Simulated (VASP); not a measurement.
# YSe (Fm-3m) in VASP: further runs

YSe is run at these levels: BLYP+D3(BJ), LDA, PBEsol+D3(BJ); tasks: single point, relaxation of cell and atoms.

All numbers are computed with VASP 6.6.1; they aren't measurements. Logs are shortened: lines on timing, memory, paths and dates and some standing lists are left out, and cuts for length are marked.

**1. The cell of the first run**

The structure is cubic, space group Fm-3m (No. 225). The conventional cell has a = 5.703 Å, b = 5.703 Å, c = 5.703 Å, α = 90.00°, β = 90.00°, γ = 90.00°. Y (site symmetry m-3m) has 6 Se at 2.85 Å within 3.8 Å. Se (site symmetry m-3m) has 6 Y at 2.85 Å within 3.8 Å.

**2. Single point, BLYP+D3(BJ)**

INCAR

```
PREC     = Accurate       # precision mode
ENCUT    = 500            # plane-wave cutoff, eV
EDIFF    = 1E-6           # SCF threshold, eV
ISMEAR   = 1              # smearing method
SIGMA    = 0.1            # smearing width, eV
LREAL    = F              # projectors in reciprocal space
LASPH    = T              # aspherical terms in the spheres
NELM     = 120            # most SCF steps
ALGO     = Normal         # electronic algorithm
ISIF     = 2              # what is computed and relaxed
LWAVE    = F              # write WAVECAR
LCHARG   = T              # write CHGCAR
GGA      = B5             # functional
ALDAX    = 1.0          
AGGAX    = 1.0          
AGGAC    = 1.0          
ALDAC    = 0.0          
IVDW     = 12             # dispersion correction
VDW_S6   = 1.0          
VDW_S8   = 2.6996       
VDW_A1   = 0.4298       
VDW_A2   = 4.2359       
LELF     = T              # ELF
LVHAR    = T            
NBANDS   = 16             # bands
GGA_COMPAT= F
```

KPOINTS

```
Automatic mesh
0
Gamma
  8 8 8
```

POSCAR

```
YSe
1.0
    0.0000000000      2.8515000000      2.8515000000
    2.8515000000      0.0000000000      2.8515000000
    2.8515000000      2.8515000000      0.0000000000
Y Se
1 1
Direct
    0.5000000000      0.5000000000      0.5000000000
    0.0000000000      0.0000000000      0.0000000000
```

Potentials or basis: VASP PAW PBE potentials, release 64 (Y_sv, Se).

The run is started by

```
$ cat potpaw_PBE.64/Y_sv/POTCAR potpaw_PBE.64/Se/POTCAR > POTCAR
$ mpirun -np 1 vasp_std > vasp.out
```

OUTCAR:

```text
PREC = Accurate
   ENCUT = 500
   EDIFF = 1E-6
   ISMEAR = 1
   LREAL = F
   LASPH = T
   NELM = 120
   ISIF = 2
   GGA = B5
   IVDW = 12
 IVDW          = 12

 ion  position               nearest neighbor table
   1  0.500  0.500  0.500-   2 2.85   2 2.85   2 2.85   2 2.85   2 2.85   2 2.85
   2  0.000  0.000  0.000-   1 2.85   1 2.85   1 2.85   1 2.85   1 2.85   1 2.85

  LATTYP: Found a face centered cubic cell.
 ALAT       =     5.7030000000

  Lattice vectors:

 A1 = (   0.0000000000,   2.8515000000,   2.8515000000)
 A2 = (   2.8515000000,   0.0000000000,   2.8515000000)
 A3 = (   2.8515000000,   2.8515000000,   0.0000000000)

Analysis of symmetry for initial positions (statically):
=====================================================================
 Subroutine PRICEL returns:
 Original cell was already a primitive cell.

 Routine SETGRP: Setting up the symmetry group for a
 face centered cubic supercell.

 Subroutine GETGRP returns: Found 48 space group operations
 (whereof 48 operations were pure point group operations)
 out of a pool of 48 trial point group operations.

The static configuration has the point symmetry O_h .

Analysis of symmetry for dynamics (positions and initial velocities):
=====================================================================
 Subroutine PRICEL returns:
 Original cell was already a primitive cell.

 Routine SETGRP: Setting up the symmetry group for a
 face centered cubic supercell.

 Subroutine GETGRP returns: Found 48 space group operations
 (whereof 48 operations were pure point group operations)
 out of a pool of 48 trial point group operations.

The dynamic configuration has the point symmetry O_h .

 Subroutine INISYM returns: Found 48 space group operations
 (whereof 48 operations are pure point group operations),
 and found     1 'primitive' translations

----------------------------------------------------------------------------------------

                                     Primitive cell

  volume of cell :      46.3714

  direct lattice vectors                    reciprocal lattice vectors
     0.000000000  2.851500000  2.851500000    -0.175346309  0.175346309  0.175346309
     2.851500000  0.000000000  2.851500000     0.175346309 -0.175346309  0.175346309
     2.851500000  2.851500000  0.000000000     0.175346309  0.175346309 -0.175346309

  length of vectors
     4.032629973  4.032629973  4.032629973     0.303708716  0.303708716  0.303708716

[... 80 lines left out ...]
   EDIFF  = 0.1E-05   stopping-criterion for ELM
   LREAL  =      F    real-space projection
   EDIFFG = 0.1E-04   stopping-criterion for IOM
   NSW    =      0    number of steps for IOM
   IBRION =     -1    ionic relax: 0-MD 1-quasi-New 2-CG
   NFREE  =      0    steps in history (QN), initial steepest desc. (CG)
   ISIF   =      2    stress and relaxation
   ISYM   =      2    0-nonsym 1-usesym 2-fastsym
   POTIM  = 0.5000    time-step for ionic-motion
   TEBEG  =    0.0;   TEEND  =   0.0 temperature during run
   PSTRESS=    0.0 pullay stress
   NELECT =      17.0000    total number of electrons
   NUPDOWN=      -1.0000    fix difference up-down
   EMIN   =  10.00;   EMAX   =-10.00  energy-range for DOS
   EFERMI =   0.00;   METHOD = LEGACY
   ISMEAR =     1;   SIGMA  =   0.10  broadening in eV -4-tet -1-fermi 0-gaus
   EFERMI_NEDOS =   21; number of points for ismear=-14 and -15
   IALGO  =     38    algorithm
   IMIX   =      4    mixing-type and parameters
     AMIX     =   0.40;   BMIX     =  1.00
     AMIX_MAG =   1.60;   BMIX_MAG =  1.00
  volume/ion in A,a.u.               =      23.19       156.46
  Fermi-wavevector in a.u.,A,eV,Ry     =   1.171677  2.214148 18.678433  1.372826
  Thomas-Fermi vector in A             =   2.308117
   LORBIT       =      0    0 simple, 1 ext, 2 COOP (PROOUT), +10 PAW based schemes
   GGA     = B5    functional components
   LHFCALC =     F    Hartree Fock is set to
   AEXX    =    0.0000 exact exchange contribution
   IVDW    =    12    specifies the selected vdW correction
   LEPSILON=     F    determine dielectric tensor
   LRPA    =     F    only Hartree local field effects (RPA)
 non-spin polarized calculation
 Methfessel and Paxton  Order N= 1 SIGMA  =   0.10
  energy-cutoff  :      500.00
  volume of cell :       46.37
 maximum number of plane-waves:      1243
 NGX is ok and might be reduce to    30
   NGX = 15   NGY = 15   NGZ = 15

 number of electron      17.0000002 magnetization

 Free energy of the ion-electron system (eV)
  ---------------------------------------------------
  ext. energy  EPLUGINS =         0.00000000
  ---------------------------------------------------
  free energy    TOTEN  =       -11.92617435 eV

  energy without entropy =      -11.92405085  energy(sigma->0) =      -11.92546652

 E-fermi :   6.6831     XC(G=0):  -9.6657

 val. band max:        6.6266511539   @ k =   0.1250   0.0000   0.0000
 cond. band min:       6.6911275019   @ k =   0.3750   0.1250   0.0000
 fundamental gap:      0.0644763480
 Fermi energy:         6.6830980158

 k-point     1 :       0.0000    0.0000    0.0000
  band No.  band energies     occupation
      1     -37.0128      2.00000
      2     -17.0491      2.00000
      3     -17.0491      2.00000
      4     -17.0491      2.00000
      5      -8.6010      2.00000
      6       3.5844      2.00000
[... 433 lines left out ...]
      3     -17.1318      2.00000
      4     -17.0908      2.00000
      5      -7.6670      2.00000
      6       0.4095      2.00000
[... 8 lines left out ...]
     15      13.7713      0.00000
     16      14.2622      0.00000

 [... further k-points ...]

------------------------ aborting loop because EDIFF is reached ----------------------------------------

 Edisp (eV)   -2.02327

 E8    (eV) :    -1.5449

  FORCE on cell =-STRESS in cart. coord.  units (eV):
  Direction    XX          YY          ZZ          XY          YZ          ZX
  --------------------------------------------------------------------------------------
  -------------------------------------------------------------------------------------
  Total       0.08234     0.08234     0.08234    -0.00000    -0.00000     0.00000
  in kB       2.84477     2.84477     2.84477    -0.00000    -0.00000     0.00000
  external pressure =        2.84 kB  Pullay stress =        0.00 kB

 VOLUME and BASIS-vectors are now :
 -----------------------------------------------------------------------------
  energy-cutoff  :      500.00
  volume of cell :       46.37
      direct lattice vectors                 reciprocal lattice vectors
     0.000000000  2.851500000  2.851500000    -0.175346309  0.175346309  0.175346309
     2.851500000  0.000000000  2.851500000     0.175346309 -0.175346309  0.175346309
     2.851500000  2.851500000  0.000000000     0.175346309  0.175346309 -0.175346309

 POSITION                                       TOTAL-FORCE (eV/Angst)
 -----------------------------------------------------------------------------------
      2.85150      2.85150      2.85150        -0.000000     -0.000000     -0.000000
      0.00000      0.00000      0.00000         0.000000      0.000000      0.000000
 -----------------------------------------------------------------------------------
    total drift:                                0.000000     -0.000000      0.000000

  FREE ENERGIE OF THE ION-ELECTRON SYSTEM (eV)
  ---------------------------------------------------
  free  energy   TOTEN  =       -13.9494432784 eV

  energy  without entropy=      -13.9473197798  energy(sigma->0) =      -13.94873545
```

OSZICAR:

```text
N       E                     dE             d eps       ncg     rms          rms(c)
DAV:   1     0.615404928632E+02    0.61540E+02   -0.76602E+03   928   0.937E+02
DAV:   2    -0.872852043998E+01   -0.70269E+02   -0.66952E+02  1280   0.213E+02
DAV:   3    -0.125725958805E+02   -0.38441E+01   -0.38193E+01  1464   0.359E+01
DAV:   4    -0.126628271513E+02   -0.90231E-01   -0.90204E-01  1048   0.501E+00
DAV:   5    -0.126646518051E+02   -0.18247E-02   -0.18246E-02  1368   0.541E-01    0.239E+01
DAV:   6    -0.119849797546E+02    0.67967E+00   -0.88413E-01  1056   0.558E+00    0.175E+01
DAV:   7    -0.119411914643E+02    0.43788E-01   -0.42532E-01  1312   0.389E+00    0.522E+00
DAV:   8    -0.119271643461E+02    0.14027E-01   -0.91895E-02  1040   0.191E+00    0.278E-01
DAV:   9    -0.119262483953E+02    0.91595E-03   -0.68215E-03  1016   0.562E-01    0.140E-01
DAV:  10    -0.119261566623E+02    0.91733E-04   -0.41122E-04  1096   0.165E-01    0.149E-01
DAV:  11    -0.119261752837E+02   -0.18621E-04   -0.69758E-05  1192   0.690E-02    0.632E-02
DAV:  12    -0.119261743512E+02    0.93254E-06   -0.41201E-06  1192   0.155E-02
   1 F= -.13949443E+02 E0= -.13948735E+02  d E =-.212350E-02
```

stdout:

```text
POSCAR found type information on POSCAR Y Se
 POSCAR found :  2 types and       2 ions
 scaLAPACK will be used
 -----------------------------------------------------------------------------
|                                                                             |
|                                                                             |
|     You enforced a specific xc type in the INCAR file but a different       |
|     I HOPE YOU KNOW WHAT YOU ARE DOING!                                     |
|                                                                             |
 -----------------------------------------------------------------------------

 LDA part: xc-table for (Slater(with rela. corr.)+VWN5), standard interpolation
 POSCAR, INCAR and KPOINTS ok, starting setup
 FFT: planning ... GRIDC
 FFT: planning ... GRID_SOFT
 FFT: planning ... GRID
 WAVECAR not read
 entering main loop
```

It took 66 s on 1 thread of Intel Xeon (Emerald Rapids), shared host; peak memory 0.2 GiB.

What came out:

```yaml
Free_energy: -13.9494 eV
Pressure: 0.3 GPa
Band_gap_on_the_k_mesh: zero (an odd number of electrons rules out a gap without spin polarisation)
Dispersion_energy_per_atom: -1.012 eV
```

Levels at points of the mesh, in eV from the Fermi level:
| k point | band 7 | band 8 | band 9 | band 10 | band 11 | band 12 |
| --- | --- | --- | --- | --- | --- | --- |
| (0.00, 0.00, 0.00) | -3.10 | -3.10 | -0.24 | -0.24 | -0.24 | 0.51 |
| (0.50, 0.00, 0.00) | -4.97 | -4.97 | 2.02 | 2.21 | 2.21 | 2.34 |
| (0.50, 0.50, 0.00) | -3.93 | -3.93 | -2.10 | 1.59 | 2.65 | 3.06 |

Caveat: the dispersion term is far too large for a dense solid, which distorts pressure and volume; the PAW data sets were made with another functional, which shifts forces and pressure a little; an odd number of electrons without spin polarisation forces a metal; a magnetic or distorted state may lie lower.

**3. Relaxation of cell and atoms, LDA**

INCAR

```
  PREC = Accurate
  ENCUT = 500
  EDIFF = 1E-7
  ISMEAR = 1
  SIGMA = 0.1
  LREAL = F
  LASPH = T
  NELM = 120
  ALGO = Normal
  ISIF = 3
  LWAVE = F
  LCHARG = F
  GGA = CA
  IBRION = 2
  NSW = 50
  EDIFFG = -0.01
  GGA_COMPAT = F
  NELMIN = 4
```

KPOINTS

```
regular mesh
0
Gamma
  8 8 8
```

POSCAR is that of step 2.

Potentials or basis: VASP PAW LDA potentials, release 64 (Y_sv, Se).

The run is started by

```
$ cat potpaw_LDA.64/Y_sv/POTCAR potpaw_LDA.64/Se/POTCAR > POTCAR
$ mpirun -np 1 vasp_std > vasp.out
```

Wall time 35 s (1 thread of Intel Xeon 8481C, shared host); peak memory 0.18 GiB.

The run converged. Its results:

- Free energy: -14.9261 eV
- Relaxed volume: 22.52 Å³/atom
- Relaxed cell: a = 3.994 Å, b = 3.994 Å, c = 3.994 Å, α = 60.00°, β = 60.00°, γ = 60.00°
- Space group after relaxing (to 0.1 Å): Fm-3m (No. 225)
- Energy gained by relaxing: 5.5 meV/atom
- Ionic steps: 3
- Pressure after relaxing: 0.0 GPa
- Band gap on the k mesh: zero (an odd number of electrons rules out a gap without spin polarisation)

The path:
| step | energy change (eV) | largest force (eV/Å) | pressure (GPa) | volume (Å³) |
| --- | --- | --- | --- | --- |
| 1 | 0.0000 | 0.0000 | -2.56 | 46.37 |
| 2 | -0.0027 | 0.0000 | 2.43 | 43.93 |
| 3 | -0.0109 | 0.0000 | -0.02 | 45.04 |

Final structure:
```
Y Se
1.0
     0.00000    2.82396    2.82396
     2.82396    0.00000    2.82396
     2.82396    2.82396    0.00000
Y Se
1 1
Direct
  0.50000 0.50000 0.50000
  0.00000 0.00000 0.00000
```

Levels at points of the mesh, in eV from the Fermi level:
```
           k point  band 7  band 8  band 9  band 10  band 11  band 12
(0.00, 0.00, 0.00)   -2.90   -2.90   -0.23    -0.23    -0.23     0.60
(0.50, 0.00, 0.00)   -4.92   -4.92    1.88     2.42     2.42     2.53
(0.50, 0.50, 0.00)   -3.79   -3.79   -2.25     1.77     2.71     3.36
```

Caveat: an odd number of electrons without spin polarisation forces a metal; a magnetic or distorted state may lie lower. Zero-point motion and thermal expansion aren't in these numbers.

**4. Single point, PBEsol+D3(BJ)**

This run uses another cell than the first one, of 22.24 Å³/atom.

INCAR

```
PREC     = Accurate       # precision mode
ENCUT    = 500            # plane-wave cutoff, eV
EDIFF    = 1E-6           # SCF threshold, eV
ISMEAR   = 1              # smearing method
SIGMA    = 0.1            # smearing width, eV
LREAL    = False          # projectors in reciprocal space
LASPH    = True           # aspherical terms in the spheres
NELM     = 120            # most SCF steps
ALGO     = Normal         # electronic algorithm
ISIF     = 2              # what is computed and relaxed
LWAVE    = False          # write WAVECAR
LCHARG   = False          # write CHGCAR
GGA      = PS             # functional
IVDW     = 12             # dispersion correction
NBANDS   = 16             # bands
GGA_COMPAT= False
```

KPOINTS

```
Automatic mesh
0
Gamma
  8 8 8
```

POSCAR

```
YSe
1.0
    0.0000000000      2.8123647451      2.8123647451
    2.8123647451      0.0000000000      2.8123647451
    2.8123647451      2.8123647451      0.0000000000
Y Se
1 1
Direct
    0.5000000000      0.5000000000      0.5000000000
    0.0000000000      0.0000000000      0.0000000000
```

Potentials or basis: VASP PAW PBE potentials, release 64 (Y_sv, Se).

The run is started by

```
$ cat potpaw_PBE.64/Y_sv/POTCAR potpaw_PBE.64/Se/POTCAR > POTCAR
$ mpirun -np 1 vasp_std > vasp.out
```

Wall time 24 s (1 thread of Intel Xeon 8481C, shared host); peak memory 0.2 GiB.

Results (log left out):

```
Free energy                : -15.2537 eV
Pressure                   : 0.1 GPa
Band gap on the k mesh     : zero (an odd number of electrons rules out a gap without spin polarisation)
Dispersion energy per atom : -0.447 eV
```

Levels at points of the mesh, in eV from the Fermi level:
| k point | band 5 | band 6 | band 7 | band 8 | band 9 | band 10 | band 11 | band 12 | band 13 | band 14 |
| --- | --- | --- | --- | --- | --- | --- | --- | --- | --- | --- |
| (0.00, 0.00, 0.00) | -15.30 | -2.91 | -2.91 | -2.91 | -0.23 | -0.23 | -0.23 | 0.62 | 0.62 | 1.13 |
| (0.50, 0.00, 0.00) | -14.04 | -7.04 | -4.96 | -4.96 | 1.84 | 2.50 | 2.50 | 2.62 | 5.84 | 5.84 |
| (0.50, 0.50, 0.00) | -14.64 | -5.46 | -3.81 | -3.81 | -2.30 | 1.82 | 2.82 | 3.47 | 3.47 | 3.85 |

Caveat: the PAW data sets were made with another functional, which shifts forces and pressure a little; an odd number of electrons without spin polarisation forces a metal; a magnetic or distorted state may lie lower.

**5. Summary**

| task | level | potentials or basis | cell | gap on the mesh (eV) | pressure (GPa) |
| --- | --- | --- | --- | --- | --- |
| single point | BLYP+D3(BJ) | VASP PAW PBE potentials, release 64 (Y_sv, Se) | a = 4.033 Å, angles 60.0°, 2 atoms | none | 0.3 |
| relaxation of cell and atoms | LDA | VASP PAW LDA potentials, release 64 (Y_sv, Se) | relaxed from a = 4.033 Å, angles 60.0°, 2 atoms | none | 0.0 |
| single point | PBEsol+D3(BJ) | VASP PAW PBE potentials, release 64 (Y_sv, Se) | a = 3.977 Å, angles 60.0°, 2 atoms | none | 0.1 |

Alike in all rows: no spin polarisation; k mesh 8 × 8 × 8; cutoff (eV) 500; smearing methfessel-paxton 0.1 eV.

Caveats: an odd number of electrons without spin polarisation forces a metal; a magnetic or distorted state may lie lower; the PAW data sets were made with another functional, which shifts forces and pressure a little (at least some runs); the dispersion term is far too large for a dense solid, which distorts pressure and volume (at least some runs).

Absolute energies hang on the potentials; compare differences alone.

The gap in the log of VASP goes by the Fermi energy; the results here count the filled bands.